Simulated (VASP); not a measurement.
# ZrOs (Pm-3m) in VASP: a series of runs

Runs on ZrOs. Level: PBEsol. Tasks: relaxation of cell and atoms.

Everything below comes from runs of VASP 6.6.1. Logs are shortened: lines on timing, memory, paths and dates and some standing lists are left out, and cuts for length are marked.

**1. The cell of the first run**

Symmetry: Pm-3m, No. 221, cubic system. The conventional cell has a = 3.247 Å, b = 3.247 Å, c = 3.247 Å, α = 90.00°, β = 90.00°, γ = 90.00°. Within 3.7 Å of Zr (site symmetry m-3m) lie 8 Os at 2.81 Å and 6 Zr at 3.25 Å. Os (site symmetry m-3m) has 8 Zr at 2.81 Å and 6 Os at 3.25 Å within 3.7 Å.

**2. Relaxation of cell and atoms, PBEsol, target pressure 20 GPa, at which the enthalpy is minimised**

INCAR

```
PREC = Accurate
ENCUT = 600
EDIFF = 1E-6
ISMEAR = -1
SIGMA = 0.1
LREAL = False
LASPH = True
NELM = 80
ALGO = Normal
ISIF = 3
LWAVE = False
LCHARG = False
GGA = PS
IBRION = 2
NSW = 100
EDIFFG = -0.002
PSTRESS = 200.0
```

KPOINTS

```
Automatic mesh
0
Gamma
  14 14 14
```

POSCAR

```
ZrOs
1.0
    3.2469169187      0.0000000000      0.0000000000
    0.0000000000      3.2469169187      0.0000000000
    0.0000000000      0.0000000000      3.2469169187
Zr Os
1 1
Direct
    0.5000000000      0.5000000000      0.5000000000
    0.0000000000      0.0000000000      0.0000000000
```

Potentials or basis: VASP PAW PBE potentials, release 64 (Zr_sv, Os).

Command:

```bash
$ cat potpaw_PBE.64/Zr_sv/POTCAR potpaw_PBE.64/Os/POTCAR > POTCAR
$ mpirun -np 1 vasp_std > vasp.out
```

OUTCAR:

```text
PREC = Accurate
   ENCUT = 600
   EDIFF = 1E-6
   ISMEAR = -1
   LREAL = False
   LASPH = True
   NELM = 80
   ISIF = 3
   GGA = PS
   IBRION = 2
   NSW = 100
   EDIFFG = -0.002
   PSTRESS = 200.0

 ion  position               nearest neighbor table
   1  0.500  0.500  0.500-   2 2.81   2 2.81   2 2.81   2 2.81   2 2.81   2 2.81   2 2.81   2 2.81

   2  0.000  0.000  0.000-   1 2.81   1 2.81   1 2.81   1 2.81   1 2.81   1 2.81   1 2.81   1 2.81

  LATTYP: Found a simple cubic cell.
 ALAT       =     3.2469169187

  Lattice vectors:

 A1 = (   3.2469169187,   0.0000000000,   0.0000000000)
 A2 = (   0.0000000000,   3.2469169187,   0.0000000000)
 A3 = (   0.0000000000,   0.0000000000,   3.2469169187)

Analysis of symmetry for initial positions (statically):
=====================================================================
 Subroutine PRICEL returns:
 Original cell was already a primitive cell.

 Routine SETGRP: Setting up the symmetry group for a
 simple cubic supercell.

 Subroutine GETGRP returns: Found 48 space group operations
 (whereof 48 operations were pure point group operations)
 out of a pool of 48 trial point group operations.

The static configuration has the point symmetry O_h .

Analysis of symmetry for dynamics (positions and initial velocities):
=====================================================================
 Subroutine PRICEL returns:
 Original cell was already a primitive cell.

 Routine SETGRP: Setting up the symmetry group for a
 simple cubic supercell.

 Subroutine GETGRP returns: Found 48 space group operations
 (whereof 48 operations were pure point group operations)
 out of a pool of 48 trial point group operations.

The dynamic configuration has the point symmetry O_h .

 Subroutine INISYM returns: Found 48 space group operations
 (whereof 48 operations are pure point group operations),
 and found     1 'primitive' translations

----------------------------------------------------------------------------------------

                                     Primitive cell

  volume of cell :      34.2305

  direct lattice vectors                    reciprocal lattice vectors
     3.246916919  0.000000000  0.000000000     0.307984474  0.000000000  0.000000000
     0.000000000  3.246916919  0.000000000     0.000000000  0.307984474  0.000000000
     0.000000000  0.000000000  3.246916919     0.000000000  0.000000000  0.307984474

  length of vectors
     3.246916919  3.246916919  3.246916919     0.307984474  0.307984474  0.307984474

  position of ions in fractional coordinates (direct lattice)
     0.500000000  0.500000000  0.500000000
     0.000000000  0.000000000  0.000000000

  ion indices of the primitive-cell ions
   primitive index   ion index
                 1           1
                 2           2

----------------------------------------------------------------------------------------

 KPOINTS: Automatic mesh

Automatic generation of k-mesh.
 Grid dimensions read from file:
 generate k-points for:   14   14   14

 Generating k-lattice:

  Cartesian coordinates                     Fractional coordinates (reciprocal lattice)
     0.021998891  0.000000000  0.000000000     0.071428571  0.000000000  0.000000000
     0.000000000  0.021998891  0.000000000     0.000000000  0.071428571  0.000000000
     0.000000000  0.000000000  0.021998891     0.000000000  0.000000000  0.071428571

  Length of vectors
     0.021998891  0.021998891  0.021998891

  Shift w.r.t. Gamma in fractional coordinates (k-lattice)
     0.000000000  0.000000000  0.000000000

 Subroutine IBZKPT returns following result:
 ===========================================

 Found    120 irreducible k-points:

 Following reciprocal coordinates:
            Coordinates               Weight
  0.000000  0.000000  0.000000      1.000000
  0.071429  0.000000  0.000000      6.000000
  0.142857  0.000000  0.000000      6.000000
  0.214286  0.000000  0.000000      6.000000
  0.285714  0.000000  0.000000      6.000000
  0.357143  0.000000  0.000000      6.000000
[... 16 lines left out ...]
  0.285714  0.214286  0.000000     24.000000
  0.357143  0.214286  0.000000     24.000000
 [... further k-points ...]
   k-points           NKPTS =    120   k-points in BZ     NKDIM =    120   number of bands    NBANDS=     14
   number of dos      NEDOS =    301   number of ions     NIONS =      2
   total plane-waves  NPLWV =  21952
   dimension x,y,z NGX =    28 NGY =   28 NGZ =   28
   dimension x,y,z NGXF=    56 NGYF=   56 NGZF=   56
   ions per type =               1   1
   NGX,Y,Z   is equivalent  to a cutoff of  14.34, 14.34, 14.34 a.u.
   NGXF,Y,Z  is equivalent  to a cutoff of  28.67, 28.67, 28.67 a.u.
 SYSTEM =  unknown system
   PREC   = accura    normal or accurate (medium, high low for compatibility)
   ISTART =      0    job   : 0-new  1-cont  2-samecut
   ICHARG =      2    charge: 1-file 2-atom 10-const
   ISPIN  =      1    spin polarized calculation?
   LNONCOLLINEAR =      F non collinear calculations
   LSORBIT =      F    spin-orbit coupling
   LASPH  =      T    aspherical Exc in radial PAW
   ENCUT  =  600.0 eV  44.10 Ry    6.64 a.u.   6.48  6.48  6.48*2*pi/ulx,y,z
   NELM   =     80;   NELMIN=  2; NELMDL= -5     # of ELM steps
   EDIFF  = 0.1E-05   stopping-criterion for ELM
   LREAL  =      F    real-space projection
   EDIFFG = -.2E-02   stopping-criterion for IOM
   NSW    =    100    number of steps for IOM
   IBRION =      2    ionic relax: 0-MD 1-quasi-New 2-CG
   NFREE  =      1    steps in history (QN), initial steepest desc. (CG)
   ISIF   =      3    stress and relaxation
   ISYM   =      2    0-nonsym 1-usesym 2-fastsym
   POTIM  = 0.5000    time-step for ionic-motion
   TEBEG  =    0.0;   TEEND  =   0.0 temperature during run
   PSTRESS=  200.0 pullay stress
   NELECT =      20.0000    total number of electrons
   NUPDOWN=      -1.0000    fix difference up-down
   EMIN   =  10.00;   EMAX   =-10.00  energy-range for DOS
   EFERMI =   0.00;   METHOD = LEGACY
   ISMEAR =    -1;   SIGMA  =   0.10  broadening in eV -4-tet -1-fermi 0-gaus
   EFERMI_NEDOS =   21; number of points for ismear=-14 and -15
   IALGO  =     38    algorithm
   IMIX   =      4    mixing-type and parameters
     AMIX     =   0.40;   BMIX     =  1.00
     AMIX_MAG =   1.60;   BMIX_MAG =  1.00
  volume/ion in A,a.u.               =      17.12       115.50
  Fermi-wavevector in a.u.,A,eV,Ry     =   1.368612  2.586302 25.485054  1.873099
  Thomas-Fermi vector in A             =   2.494561
   LORBIT       =      0    0 simple, 1 ext, 2 COOP (PROOUT), +10 PAW based schemes
   GGA     = PS    functional components
   LHFCALC =     F    Hartree Fock is set to
   AEXX    =    0.0000 exact exchange contribution
   IVDW    =     0    specifies the selected vdW correction
   LEPSILON=     F    determine dielectric tensor
   LRPA    =     F    only Hartree local field effects (RPA)
 conjugate gradient relaxation of ions
 non-spin polarized calculation
  energy-cutoff  :      600.00
  volume of cell :       34.23
 maximum number of plane-waves:      1189
 NGX is ok and might be reduce to    28
   NGX = 13   NGY = 13   NGZ = 13

--------------------------------------- Ionic step        1  -------------------------------------------

 number of electron      20.0000000 magnetization

 Free energy of the ion-electron system (eV)
  ---------------------------------------------------
  ext. energy  EPLUGINS =         0.00000000
  ---------------------------------------------------
  free energy    TOTEN  =       -22.42706592 eV

  energy without entropy =      -22.41402477  energy(sigma->0) =      -22.42054535

 E-fermi :   9.8401     XC(G=0): -12.8417

 val. band max:        9.8200998818   @ k =   0.5000   0.1429   0.0000
 cond. band min:       9.8871420910   @ k =   0.4286   0.1429   0.0000
 fundamental gap:      0.0670422093
 Fermi energy:         9.8400879465

 k-point     1 :       0.0000    0.0000    0.0000
  band No.  band energies     occupation
      1     -38.7279      2.00000
      2     -16.6142      2.00000
      3     -16.6142      2.00000
      4     -16.6142      2.00000
      5       1.8191      2.00000
      6       4.5727      2.00000
      7       4.5727      2.00000
      8       8.2652      2.00000
      9       8.2652      2.00000
     10       8.2652      2.00000
     11      12.0452      0.00000
     12      12.0452      0.00000
     13      15.1912      0.00000
     14      15.1912      0.00000

 k-point     2 :       0.0714    0.0000    0.0000
  band No.  band energies     occupation
      1     -38.7254      2.00000
      2     -16.6431      2.00000
      3     -16.6132      2.00000
      4     -16.6132      2.00000
      5       1.9338      2.00000
      6       4.6257      2.00000
      7       4.6653      2.00000
      8       8.2515      2.00000
      9       8.2515      2.00000
     10       8.3008      2.00000
     11      11.8949      0.00000
     12      12.0968      0.00000
     13      14.6952      0.00000
     14      14.6952      0.00000
[... 501 lines left out ...]
 VOLUME and BASIS-vectors are now :
 -----------------------------------------------------------------------------
  energy-cutoff  :      600.00
  volume of cell :       31.85
      direct lattice vectors                 reciprocal lattice vectors
     3.169886410  0.000000000  0.000000000     0.315468717 -0.000000000  0.000000000
     0.000000000  3.169886410  0.000000000    -0.000000000  0.315468717 -0.000000000
    -0.000000000  0.000000000  3.169886410    -0.000000000  0.000000000  0.315468717

 POSITION                                       TOTAL-FORCE (eV/Angst)
 -----------------------------------------------------------------------------------
      1.58494      1.58494      1.58494         0.000000      0.000000      0.000000
      0.00000      0.00000      0.00000        -0.000000     -0.000000      0.000000
 -----------------------------------------------------------------------------------
    total drift:                                0.000000      0.000000      0.000000

  FREE ENERGIE OF THE ION-ELECTRON SYSTEM (eV)
  ---------------------------------------------------
  free  energy   TOTEN  =       -22.2902252232 eV

  energy  without entropy=      -22.2753102059  energy(sigma->0) =      -22.28276771

  enthalpy is  TOTEN    =       -18.3141873438 eV   P V=        3.9760378794

--------------------------------------- Ionic step        5  -------------------------------------------

 number of electron      20.0000000 magnetization

 Free energy of the ion-electron system (eV)
  ---------------------------------------------------
  ext. energy  EPLUGINS =         0.00000000
  ---------------------------------------------------
  free energy    TOTEN  =       -22.28286665 eV

  energy without entropy =      -22.26789358  energy(sigma->0) =      -22.27538011

 E-fermi :  10.8316     XC(G=0): -13.2365

 val. band max:       10.8089433247   @ k =   0.3571   0.0714   0.0714
 cond. band min:      10.8538178907   @ k =   0.4286   0.4286   0.0000
 fundamental gap:      0.0448745660
 Fermi energy:        10.8316436011

 k-point     1 :       0.0000    0.0000    0.0000
  band No.  band energies     occupation
      1     -37.5605      2.00000
      2     -15.4311      2.00000
      3     -15.4311      2.00000
      4     -15.4311      2.00000
      5       2.5208      2.00000
      6       5.0006      2.00000
      7       5.0006      2.00000
      8       9.1083      2.00000
      9       9.1083      2.00000
     10       9.1083      2.00000
     11      13.2018      0.00000
     12      13.2018      0.00000
     13      16.6897      0.00000
     14      16.6897      0.00000

 k-point     2 :       0.0714    0.0000    0.0000
  band No.  band energies     occupation
      1     -37.5570      2.00000
      2     -15.4693      2.00000
      3     -15.4301      2.00000
      4     -15.4301      2.00000
      5       2.6471      2.00000
      6       5.0577      2.00000
      7       5.1078      2.00000
      8       9.0940      2.00000
      9       9.0940      2.00000
     10       9.1474      2.00000
     11      13.0272      0.00000
     12      13.2622      0.00000
     13      16.1276      0.00000
     14      16.1276      0.00000
[... 387 lines left out ...]
 VOLUME and BASIS-vectors are now :
 -----------------------------------------------------------------------------
  energy-cutoff  :      600.00
  volume of cell :       31.79
      direct lattice vectors                 reciprocal lattice vectors
     3.167900861  0.000000000  0.000000000     0.315666444 -0.000000000  0.000000000
     0.000000000  3.167900861  0.000000000    -0.000000000  0.315666444 -0.000000000
    -0.000000000  0.000000000  3.167900861    -0.000000000  0.000000000  0.315666444

 POSITION                                       TOTAL-FORCE (eV/Angst)
 -----------------------------------------------------------------------------------
      1.58395      1.58395      1.58395         0.000000      0.000000      0.000000
      0.00000      0.00000      0.00000        -0.000000     -0.000000      0.000000
 -----------------------------------------------------------------------------------
    total drift:                                0.000000      0.000000      0.000000

  FREE ENERGIE OF THE ION-ELECTRON SYSTEM (eV)
  ---------------------------------------------------
  free  energy   TOTEN  =       -22.2828666502 eV

  energy  without entropy=      -22.2678935771  energy(sigma->0) =      -22.27538011

  enthalpy is  TOTEN    =       -18.3142956085 eV   P V=        3.9685710417

 reached required accuracy - stopping structural energy minimisation
```

It took 2 min on 1 thread of AMD EPYC 9R45 (Zen 5), shared host; peak memory 0.21 GiB.

Results:

- Free energy: -22.2829 eV
- Relaxed volume: 15.90 Å³/atom
- Relaxed cell: a = 3.168 Å, b = 3.168 Å, c = 3.168 Å, α = 90.00°, β = 90.00°, γ = 90.00°
- Space group after relaxing (to 0.1 Å): Pm-3m (No. 221)
- Energy change on relaxing (the run minimises the enthalpy): +72.1 meV/atom
- Ionic steps: 5
- Pressure after relaxing: 20.0 GPa
- Band gap on the k mesh: zero (bands 10 and 11 overlap by 1.68 eV)

Step by step:
```csv
step,energy change (eV),largest force (eV/Å),pressure (GPa),volume (Å³)
1,0.0000,0.0000,0.18,34.23
2,3.2582,0.0000,145.51,24.78
3,0.1151,0.0000,17.63,32.04
4,0.1368,0.0000,19.42,31.85
5,0.1442,0.0000,20.01,31.79
```

Final structure:
```
Zr Os
1.0
     3.16790    0.00000    0.00000
     0.00000    3.16790    0.00000
     0.00000    0.00000    3.16790
Zr Os
1 1
Direct
  0.50000 0.50000 0.50000
  0.00000 0.00000 0.00000
```

Caveat: the cell is relaxed towards a set pressure, so the run minimises the enthalpy, not the energy; the PAW data sets were made with another functional, which shifts forces and pressure a little; spin-orbit coupling is left out, which moves the levels of the heavy elements.

**3. Relaxation of cell and atoms, PBEsol**

This run uses another cell than the first one, of 17.37 Å³/atom.

Edit INCAR of step 2 so:

```diff
@@ -16,2 +16 @@
 EDIFFG = -0.002
-PSTRESS = 200.0
```

KPOINTS

```
regular mesh
0
Gamma
  14 14 14
```

POSCAR

```
ZrOs
1.0
    3.2630000000      0.0000000000      0.0000000000
    0.0000000000      3.2630000000      0.0000000000
    0.0000000000      0.0000000000      3.2630000000
Zr Os
1 1
Direct
    0.5000000000      0.5000000000      0.5000000000
    0.0000000000      0.0000000000      0.0000000000
```

Potentials or basis: VASP PAW PBE potentials, release 64 (Zr_sv, Os).

Command:

```bash
$ cat potpaw_PBE.64/Zr_sv/POTCAR potpaw_PBE.64/Os/POTCAR > POTCAR
$ mpirun -np 1 vasp_std > vasp.out
```

It took 87 s on 1 thread of AMD EPYC 9R45 (Zen 5), shared host; peak memory 0.21 GiB.

It converged, with:

```yaml
Free_energy: -22.4273 eV
Relaxed_volume: 17.13 Å³/atom
Relaxed_cell: a = 3.248 Å, b = 3.248 Å, c = 3.248 Å, α = 90.00°, β = 90.00°, γ = 90.00°
Space_group_after_relaxing_to_0.1_Å: Pm-3m (No. 221)
Energy_gained_by_relaxing: 2.4 meV/atom
Ionic_steps: 4
Pressure_after_relaxing: 0.0 GPa
Band_gap_on_the_k_mesh: zero (bands 10 and 11 overlap by 1.38 eV)
```

Step by step:
```csv
step,energy change (eV),largest force (eV/Å),pressure (GPa),volume (Å³)
1,0.0000,0.0000,-3.11,34.74
2,0.0264,0.0000,8.69,33.07
3,-0.0048,0.0000,-0.03,34.26
4,-0.0048,0.0000,0.00,34.25
```

Final structure:
```
Zr Os
1.0
     3.24767    0.00000    0.00000
     0.00000    3.24767    0.00000
     0.00000    0.00000    3.24767
Zr Os
1 1
Direct
  0.50000 0.50000 0.50000
  0.00000 0.00000 0.00000
```

Levels at points of the mesh, in eV from the Fermi level:
```csv
k point,band 7,band 8,band 9,band 10,band 11,band 12,band 13,band 14
"(0.00, 0.00, 0.00)",-5.26,-1.57,-1.57,-1.57,2.20,2.20,5.35,5.35
"(0.50, 0.00, 0.00)",-3.52,-1.65,-1.65,-1.13,-0.66,1.02,1.02,1.10
"(0.50, 0.50, 0.00)",-3.34,-3.34,0.55,0.64,1.29,1.29,2.89,5.21
"(0.50, 0.50, 0.50)",-2.87,-2.15,-2.15,-2.15,0.65,0.65,3.99,5.40
```

Caveat: the PAW data sets were made with another functional, which shifts forces and pressure a little; spin-orbit coupling is left out, which moves the levels of the heavy elements.

The gap in the log of VASP goes by the Fermi energy; the results here count the filled bands.